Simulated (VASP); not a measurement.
# ZrPbO3 (P4/mmm) in VASP: a series of runs

Runs on ZrPbO3. Level: PBEsol. Tasks: single point.

Everything below comes from runs of VASP 6.6.1. Logs are shortened: lines on timing, memory, paths and dates and some standing lists are left out, and cuts for length are marked.

### 1 The cell of the first run

The structure is tetragonal, space group P4/mmm (No. 123). Conventional cell: a = 4.203 Å, b = 4.203 Å, c = 4.141 Å, α = 90.00°, β = 90.00°, γ = 90.00°. Within 2.7 Å of Zr (site symmetry 4/mmm) lie 6 O at 2.07 to 2.10 Å. Within 3.9 Å of Pb (site symmetry 4/mmm) lie 12 O at 2.95 to 2.97 Å and 8 Zr at 3.62 Å. O (site symmetry mmm) has 2 Zr at 2.10 Å within 2.8 Å. O (site symmetry 4/mmm) has 2 Zr at 2.07 Å within 2.7 Å.

### 2 Single point, PBEsol (strain +0.015 along x and y, +0.000 along z)

File INCAR:

```
SYSTEM = ZrPbO3
PREC     = Accurate       ! precision mode
ENCUT    = 520            ! plane-wave cutoff, eV
EDIFF    = 1E-6           ! SCF threshold, eV
ISMEAR   = 0              ! smearing method
SIGMA    = 0.05           ! smearing width, eV
LREAL    = .FALSE.        ! projectors in reciprocal space
LASPH    = .TRUE.         ! aspherical terms in the spheres
NELM     = 80             ! most SCF steps
ALGO     = Normal         ! electronic algorithm
ISIF     = 2              ! what is computed and relaxed
LWAVE    = .FALSE.        ! write WAVECAR
LCHARG   = .FALSE.        ! write CHGCAR
GGA      = PS             ! functional
NBANDS   = 30             ! bands
```

File KPOINTS:

```
regular mesh
0
G
  8 8 8
  0 0 0
```

File POSCAR:

```
ZrPbO3
1.0
    4.2034064384      0.0000000000      0.0000000000
    0.0000000000      4.2034064384      0.0000000000
    0.0000000000      0.0000000000      4.1412871314
Zr Pb O
1 1 3
Direct
    0.0000000000      0.0000000000      0.0000000000
    0.5000000000      0.5000000000      0.5000000000
    0.5000000000      0.0000000000      0.0000000000
    0.0000000000      0.0000000000      0.5000000000
    0.0000000000      0.5000000000      0.0000000000
```

Potentials or basis: VASP PAW PBE potentials, release 64 (Zr_sv, Pb_d, O).

Launch:

```
> cat potpaw_PBE.64/Zr_sv/POTCAR potpaw_PBE.64/Pb_d/POTCAR potpaw_PBE.64/O/POTCAR > POTCAR
> mpirun -np 1 vasp_std > vasp.out
```

OUTCAR:

```text
SYSTEM = ZrPbO3
   PREC = Accurate
   ENCUT = 520
   EDIFF = 1E-6
   ISMEAR = 0
   LREAL = .FALSE.
   LASPH = .TRUE.
   NELM = 80
   ISIF = 2
   GGA = PS

 ion  position               nearest neighbor table
   1  0.000  0.000  0.000-   4 2.07   4 2.07   5 2.10   3 2.10   5 2.10   3 2.10   2 3.62   2 3.62
                             2 3.62   2 3.62   2 3.62   2 3.62   2 3.62   2 3.62
   2  0.500  0.500  0.500-   3 2.95   5 2.95   3 2.95   5 2.95   3 2.95   3 2.95   5 2.95   5 2.95
                             4 2.97   4 2.97   4 2.97   4 2.97   1 3.62   1 3.62   1 3.62   1 3.62
   3  0.500  0.000  0.000-   1 2.10   1 2.10   2 2.95   2 2.95   2 2.95   2 2.95
   4  0.000  0.000  0.500-   1 2.07   1 2.07   2 2.97   2 2.97   2 2.97   2 2.97
   5  0.000  0.500  0.000-   1 2.10   1 2.10   2 2.95   2 2.95   2 2.95   2 2.95

  LATTYP: Found a simple tetragonal cell.
 ALAT       =     4.2034064384
 C/A-ratio  =     0.9852216749

  Lattice vectors:

 A1 = (   4.2034064384,   0.0000000000,   0.0000000000)
 A2 = (   0.0000000000,   4.2034064384,   0.0000000000)
 A3 = (   0.0000000000,   0.0000000000,   4.1412871314)

Analysis of symmetry for initial positions (statically):
=====================================================================
 Subroutine PRICEL returns:
 Original cell was already a primitive cell.

 Routine SETGRP: Setting up the symmetry group for a
 simple tetragonal supercell.

 Subroutine GETGRP returns: Found 16 space group operations
 (whereof 16 operations were pure point group operations)
 out of a pool of 16 trial point group operations.

The static configuration has the point symmetry D_4h.

Analysis of symmetry for dynamics (positions and initial velocities):
=====================================================================
 Subroutine PRICEL returns:
 Original cell was already a primitive cell.

 Routine SETGRP: Setting up the symmetry group for a
 simple tetragonal supercell.

 Subroutine GETGRP returns: Found 16 space group operations
 (whereof 16 operations were pure point group operations)
 out of a pool of 16 trial point group operations.

The dynamic configuration has the point symmetry D_4h.

 Subroutine INISYM returns: Found 16 space group operations
 (whereof 16 operations are pure point group operations),
 and found     1 'primitive' translations

----------------------------------------------------------------------------------------

                                     Primitive cell

  volume of cell :      73.1709

  direct lattice vectors                    reciprocal lattice vectors
     4.203406438  0.000000000  0.000000000     0.237902286  0.000000000  0.000000000
     0.000000000  4.203406438  0.000000000     0.000000000  0.237902286  0.000000000
     0.000000000  0.000000000  4.141287131     0.000000000  0.000000000  0.241470820

  length of vectors
     4.203406438  4.203406438  4.141287131     0.237902286  0.237902286  0.241470820

  position of ions in fractional coordinates (direct lattice)
     0.000000000  0.000000000  0.000000000
     0.500000000  0.500000000  0.500000000
     0.500000000  0.000000000  0.000000000
     0.000000000  0.000000000  0.500000000
     0.000000000  0.500000000  0.000000000

  ion indices of the primitive-cell ions
   primitive index   ion index
                 1           1
                 2           2
                 3           3
                 4           4
                 5           5

----------------------------------------------------------------------------------------

 KPOINTS: regular mesh

Automatic generation of k-mesh.
 Grid dimensions read from file:
 generate k-points for:    8    8    8

 Generating k-lattice:

  Cartesian coordinates                     Fractional coordinates (reciprocal lattice)
     0.029737786  0.000000000  0.000000000     0.125000000  0.000000000  0.000000000
     0.000000000  0.029737786  0.000000000     0.000000000  0.125000000  0.000000000
     0.000000000  0.000000000  0.030183853     0.000000000  0.000000000  0.125000000

  Length of vectors
     0.029737786  0.029737786  0.030183853

  Shift w.r.t. Gamma in fractional coordinates (k-lattice)
     0.000000000  0.000000000  0.000000000

 Subroutine IBZKPT returns following result:
 ===========================================

 Found     75 irreducible k-points:

 Following reciprocal coordinates:
            Coordinates               Weight
  0.000000  0.000000  0.000000      1.000000
  0.125000  0.000000  0.000000      4.000000
  0.250000  0.000000  0.000000      4.000000
  0.375000  0.000000  0.000000      4.000000
  0.500000  0.000000  0.000000      2.000000
  0.125000  0.125000  0.000000      4.000000
[... 16 lines left out ...]
  0.375000  0.125000  0.125000     16.000000
  0.500000  0.125000  0.125000      8.000000
 [... further k-points ...]
   k-points           NKPTS =     75   k-points in BZ     NKDIM =     75   number of bands    NBANDS=     30
   number of dos      NEDOS =    301   number of ions     NIONS =      5
   total plane-waves  NPLWV =  32768
   dimension x,y,z NGX =    32 NGY =   32 NGZ =   32
   dimension x,y,z NGXF=    64 NGYF=   64 NGZF=   64
   ions per type =               1   1   3
   NGX,Y,Z   is equivalent  to a cutoff of  12.66, 12.66, 12.85 a.u.
   NGXF,Y,Z  is equivalent  to a cutoff of  25.31, 25.31, 25.69 a.u.
 SYSTEM =  ZrPbO3
   PREC   = accura    normal or accurate (medium, high low for compatibility)
   ISTART =      0    job   : 0-new  1-cont  2-samecut
   ICHARG =      2    charge: 1-file 2-atom 10-const
   ISPIN  =      1    spin polarized calculation?
   LNONCOLLINEAR =      F non collinear calculations
   LSORBIT =      F    spin-orbit coupling
   LASPH  =      T    aspherical Exc in radial PAW
   ENCUT  =  520.0 eV  38.22 Ry    6.18 a.u.   7.82  7.82  7.70*2*pi/ulx,y,z
   NELM   =     80;   NELMIN=  2; NELMDL= -5     # of ELM steps
   EDIFF  = 0.1E-05   stopping-criterion for ELM
   LREAL  =      F    real-space projection
   EDIFFG = 0.1E-04   stopping-criterion for IOM
   NSW    =      0    number of steps for IOM
   IBRION =     -1    ionic relax: 0-MD 1-quasi-New 2-CG
   NFREE  =      0    steps in history (QN), initial steepest desc. (CG)
   ISIF   =      2    stress and relaxation
   ISYM   =      2    0-nonsym 1-usesym 2-fastsym
   POTIM  = 0.5000    time-step for ionic-motion
   TEBEG  =    0.0;   TEEND  =   0.0 temperature during run
   PSTRESS=    0.0 pullay stress
   NELECT =      44.0000    total number of electrons
   NUPDOWN=      -1.0000    fix difference up-down
   EMIN   =  10.00;   EMAX   =-10.00  energy-range for DOS
   EFERMI =   0.00;   METHOD = LEGACY
   ISMEAR =     0;   SIGMA  =   0.05  broadening in eV -4-tet -1-fermi 0-gaus
   EFERMI_NEDOS =   21; number of points for ismear=-14 and -15
   IALGO  =     38    algorithm
   IMIX   =      4    mixing-type and parameters
     AMIX     =   0.40;   BMIX     =  1.00
     AMIX_MAG =   1.60;   BMIX_MAG =  1.00
  volume/ion in A,a.u.               =      14.63        98.76
  Fermi-wavevector in a.u.,A,eV,Ry     =   1.381804  2.611230 25.978712  1.909381
  Thomas-Fermi vector in A             =   2.506554
   LORBIT       =      0    0 simple, 1 ext, 2 COOP (PROOUT), +10 PAW based schemes
   GGA     = PS    functional components
   LHFCALC =     F    Hartree Fock is set to
   AEXX    =    0.0000 exact exchange contribution
   IVDW    =     0    specifies the selected vdW correction
   LEPSILON=     F    determine dielectric tensor
   LRPA    =     F    only Hartree local field effects (RPA)
 non-spin polarized calculation
 Gauss-broadening in eV      SIGMA  =   0.05
  energy-cutoff  :      520.00
  volume of cell :       73.17
 maximum number of plane-waves:      1992
 NGX is ok and might be reduce to    32
   NGX = 15   NGY = 15   NGZ = 15

 number of electron      43.9999997 magnetization

 Free energy of the ion-electron system (eV)
  ---------------------------------------------------
  ext. energy  EPLUGINS =         0.00000000
  ---------------------------------------------------
  free energy    TOTEN  =       -41.06135530 eV

  energy without entropy =      -41.06135530  energy(sigma->0) =      -41.06135530

 E-fermi :   5.3727     XC(G=0): -11.1255

 val. band max:        5.1332542520   @ k =   0.5000   0.0000   0.5000
 cond. band min:       7.3025694616   @ k =   0.0000   0.0000   0.5000
 fundamental gap:      2.1693152096
 Fermi energy:         5.3726506950

 k-point     1 :       0.0000    0.0000    0.0000
  band No.  band energies     occupation
      1     -41.8030      2.00000
      2     -20.0182      2.00000
      3     -19.9953      2.00000
      4     -19.9953      2.00000
      5     -11.5260      2.00000
      6     -11.1543      2.00000
[... 22 lines left out ...]
     29      12.3609      0.00000
     30      12.5680      0.00000

 k-point     2 :       0.1250    0.0000    0.0000
  band No.  band energies     occupation
      1     -41.8026      2.00000
      2     -20.0331      2.00000
      3     -20.0174      2.00000
      4     -19.9945      2.00000
      5     -11.4665      2.00000
      6     -11.1266      2.00000
[... 22 lines left out ...]
     29      12.5228      0.00000
     30      12.9755      0.00000

 k-point     3 :       0.2500    0.0000    0.0000
  band No.  band energies     occupation
      1     -41.8014      2.00000
      2     -20.1217      2.00000
      3     -20.0154      2.00000
      4     -19.9924      2.00000
      5     -11.3645      2.00000
      6     -11.0629      2.00000
[... 22 lines left out ...]
     29      12.5814      0.00000
     30      14.0016      0.00000

 k-point     4 :       0.3750    0.0000    0.0000
  band No.  band energies     occupation
      1     -41.8003      2.00000
      2     -20.2069      2.00000
      3     -20.0134      2.00000
      4     -19.9904      2.00000
      5     -11.2918      2.00000
      6     -10.9804      2.00000
[... 616 lines left out ...]
     29      13.3526      0.00000
     30      14.3095      0.00000

 k-point    23 :       0.3750    0.1250    0.1250
  band No.  band energies     occupation
      1     -41.7992      2.00000
      2     -20.2042      2.00000
      3     -20.0566      2.00000
      4     -20.0266      2.00000
      5     -11.1610      2.00000
      6     -10.9158      2.00000
[... 22 lines left out ...]
     29      13.3630      0.00000
     30      15.1320      0.00000

 k-point    24 :       0.5000    0.1250    0.1250
  band No.  band energies     occupation
      1     -41.7988      2.00000
      2     -20.2384      2.00000
      3     -20.0557      2.00000
      4     -20.0257      2.00000
      5     -11.1461      2.00000
      6     -10.8892      2.00000
[... 22 lines left out ...]
     29      13.3616      0.00000
     30      15.4035      0.00000

 [... further k-points ...]
[... 5 lines left out ...]
  --------------------------------------------------------------------------------------
  -------------------------------------------------------------------------------------
  Total       -2.5349426     -2.5349426     -1.0933136      0.0000000      0.0000000      0.0000000
  in kB      -55.5060855    -55.5060855    -23.9396180      0.0000000      0.0000000      0.0000000
  external PRESSURE =     -44.9839297 kB  Pullay stress =       0.0000000 kB

 VOLUME and BASIS-vectors are now :
 -----------------------------------------------------------------------------
  energy-cutoff  :      520.00
  volume of cell :       73.17
      direct lattice vectors                 reciprocal lattice vectors
     4.203406438  0.000000000  0.000000000     0.237902286  0.000000000  0.000000000
     0.000000000  4.203406438  0.000000000     0.000000000  0.237902286  0.000000000
     0.000000000  0.000000000  4.141287131     0.000000000  0.000000000  0.241470820

 POSITION                                       TOTAL-FORCE (eV/Angst)
 -----------------------------------------------------------------------------------
      0.00000      0.00000      0.00000         0.000000      0.000000      0.000000
      2.10170      2.10170      2.07064         0.000000      0.000000      0.000000
      2.10170      0.00000      0.00000         0.000000      0.000000      0.000000
      0.00000      0.00000      2.07064         0.000000      0.000000      0.000000
      0.00000      2.10170      0.00000         0.000000      0.000000      0.000000
 -----------------------------------------------------------------------------------
    total drift:                                0.000000      0.000000     -0.000000

  FREE ENERGIE OF THE ION-ELECTRON SYSTEM (eV)
  ---------------------------------------------------
  free  energy   TOTEN  =       -41.0613553023 eV

  energy  without entropy=      -41.0613553023  energy(sigma->0) =      -41.06135530
```

It took 1.9 min on 1 thread of Intel Xeon 6975P-C (Granite Rapids), shared host; peak memory 0.28 GiB.

Results:

| Item | Value |
| --- | --- |
| Free energy | -41.0614 eV |
| Pressure | -4.5 GPa |
| Band gap on the k mesh | 2.17 eV (least direct gap 2.24 eV) |

Caveat: the cell differs from its parent crystal (strain +0.015 along x and y, +0.000 along z); the cell stands under tension; the PAW data sets were made with another functional, which shifts forces and pressure a little; spin-orbit coupling is left out, which moves the levels of the heavy elements.

### 3 Single point, PBEsol (strain +0.030 along x and y, -0.015 along z)

File INCAR:

```
SYSTEM = ZrPbO3
  PREC = Accurate
  ENCUT = 520
  EDIFF = 1E-6
  ISMEAR = 0
  SIGMA = 0.05
  LREAL = .False.
  LASPH = .True.
  NELM = 60
  ALGO = Normal
  ISIF = 2
  LWAVE = .False.
  LCHARG = .False.
  GGA = PS
  NBANDS = 30
```

File KPOINTS:

```
regular mesh
0
Gamma
  8 8 8
  0 0 0
```

POSCAR, as its differences from that of step 2:

```diff
@@ -2,5 +2,5 @@
 1.0
-    4.2034064384      0.0000000000      0.0000000000
-    0.0000000000      4.2034064384      0.0000000000
-    0.0000000000      0.0000000000      4.1412871314
+    4.2655257453      0.0000000000      0.0000000000
+    0.0000000000      4.2655257453      0.0000000000
+    0.0000000000      0.0000000000      4.0791678244
 Zr Pb O
```

Potentials or basis: VASP PAW PBE potentials, release 64 (Zr_sv, Pb_d, O).

Launch:

```
> cat potpaw_PBE.64/Zr_sv/POTCAR potpaw_PBE.64/Pb_d/POTCAR potpaw_PBE.64/O/POTCAR > POTCAR
> mpirun -np 1 vasp_std > vasp.out
```

Run time: 2.4 min. Hardware: 1 thread of Intel Xeon 6975P-C (Granite Rapids), shared host; peak memory 0.29 GiB.

It converged, with:

```yaml
Free_energy: -40.9702 eV
Pressure: -6.1 GPa
Band_gap_on_the_k_mesh: 1.98 eV (least direct gap 2.04 eV)
```

Stress tensor (GPa, compression positive):
```
-9.26  0.00  0.00
 0.00 -9.26  0.00
 0.00  0.00  0.16
```

Levels at points of the mesh, in eV from the valence-band top:
| k point | band 19 | band 20 | band 21 | band 22 | band 23 | band 24 | band 25 | band 26 |
| --- | --- | --- | --- | --- | --- | --- | --- | --- |
| (0.00, 0.00, 0.00) | -0.92 | -0.53 | -0.53 | -0.38 | 3.45 | 3.56 | 3.56 | 6.02 |
| (0.50, 0.00, 0.00) | -1.27 | -0.56 | -0.41 | -0.21 | 2.25 | 3.60 | 4.71 | 4.90 |
| (0.50, 0.50, 0.00) | -1.86 | -1.42 | -0.72 | -0.10 | 4.04 | 4.04 | 4.37 | 5.47 |
| (0.00, 0.00, 0.50) | -1.23 | -0.57 | -0.57 | -0.06 | 1.98 | 3.53 | 4.81 | 4.81 |
| (0.50, 0.00, 0.50) | -1.97 | -1.89 | -0.98 | 0.00 | 3.99 | 4.12 | 4.38 | 5.44 |
| (0.50, 0.50, 0.50) | -3.51 | -0.13 | -0.06 | -0.06 | 5.31 | 5.41 | 5.41 | 6.63 |

Caveat: the cell differs from its parent crystal (strain +0.030 along x and y, -0.015 along z); the stress differs along the axes, from -9 to 0 GPa; the PAW data sets were made with another functional, which shifts forces and pressure a little; spin-orbit coupling is left out, which moves the levels of the heavy elements. A k mesh can miss the band edges.

### 4 Single point, PBEsol (strain +0.030 along x and y, +0.000 along z)

File INCAR:

```
SYSTEM = ZrPbO3
PREC = Accurate
ENCUT = 520
EDIFF = 1E-7
ISMEAR = 0
SIGMA = 0.05
LREAL = .False.
LASPH = .True.
NELM = 60
ALGO = Normal
ISIF = 2
LWAVE = .False.
LCHARG = .False.
GGA = PS
NBANDS = 30
```

KPOINTS is that of step 3.

POSCAR, as its differences from that of step 3:

```diff
@@ -4,3 +4,3 @@
     0.0000000000      4.2655257453      0.0000000000
-    0.0000000000      0.0000000000      4.0791678244
+    0.0000000000      0.0000000000      4.1412871314
 Zr Pb O
```

Launch:

```
> cat potpaw_PBE.64/Zr_sv/POTCAR potpaw_PBE.64/Pb_d/POTCAR potpaw_PBE.64/O/POTCAR > POTCAR
> mpirun -np 1 vasp_std > vasp.out
```

Wall time 2 min (1 thread of Intel Xeon 6975P-C (Granite Rapids), shared host); peak memory 0.29 GiB.

Results (log left out):

```yaml
Free_energy: -40.9552 eV
Pressure: -8.4 GPa
Band_gap_on_the_k_mesh: 2.02 eV (least direct gap 2.14 eV)
```

Stress tensor (GPa, compression positive):
```
-10.32   0.00   0.00
  0.00 -10.32   0.00
  0.00   0.00  -4.71
```

Levels at points of the mesh, in eV from the valence-band top:
```
           k point  band 20  band 21  band 22  band 23  band 24  band 25
(0.00, 0.00, 0.00)    -0.53    -0.53    -0.44     3.44     3.51     3.51
(0.50, 0.00, 0.00)    -0.55    -0.46    -0.22     2.19     3.55     4.69
(0.50, 0.50, 0.00)    -1.53    -0.82    -0.07     4.03     4.03     4.22
(0.00, 0.00, 0.50)    -0.55    -0.55    -0.12     2.02     3.50     4.76
(0.50, 0.00, 0.50)    -1.83    -0.97     0.00     3.98     4.09     4.25
(0.50, 0.50, 0.50)    -0.09    -0.03    -0.03     5.26     5.31     5.31
```

Caveat: the cell differs from its parent crystal (strain +0.030 along x and y, +0.000 along z); the stress differs along the axes, from -10 to -5 GPa; the PAW data sets were made with another functional, which shifts forces and pressure a little; spin-orbit coupling is left out, which moves the levels of the heavy elements.

### 5 Summary

```csv
cell,gap on the mesh (eV),pressure (GPa)
"a = 4.203, b = 4.203, c = 4.141 Å, 5 atoms",2.17,-4.5
"a = 4.266, b = 4.266, c = 4.079 Å, 5 atoms",1.98,-6.1
"a = 4.266, b = 4.266, c = 4.141 Å, 5 atoms",2.02,-8.4
```

Alike in all rows: task single point; level PBEsol; potentials or basis VASP PAW PBE potentials, release 64 (Zr_sv, Pb_d, O); no spin polarisation; k mesh 8 × 8 × 8; cutoff (eV) 520; smearing gaussian 0.05 eV.

Caveats: the PAW data sets were made with another functional, which shifts forces and pressure a little; spin-orbit coupling is left out, which moves the levels of the heavy elements; the cell stands under tension (at least some runs); the stress differs along the axes, from -9 to 0 GPa (at least some runs); the stress differs along the axes, from -10 to -5 GPa (at least some runs).

Absolute energies hang on the potentials; compare differences alone.
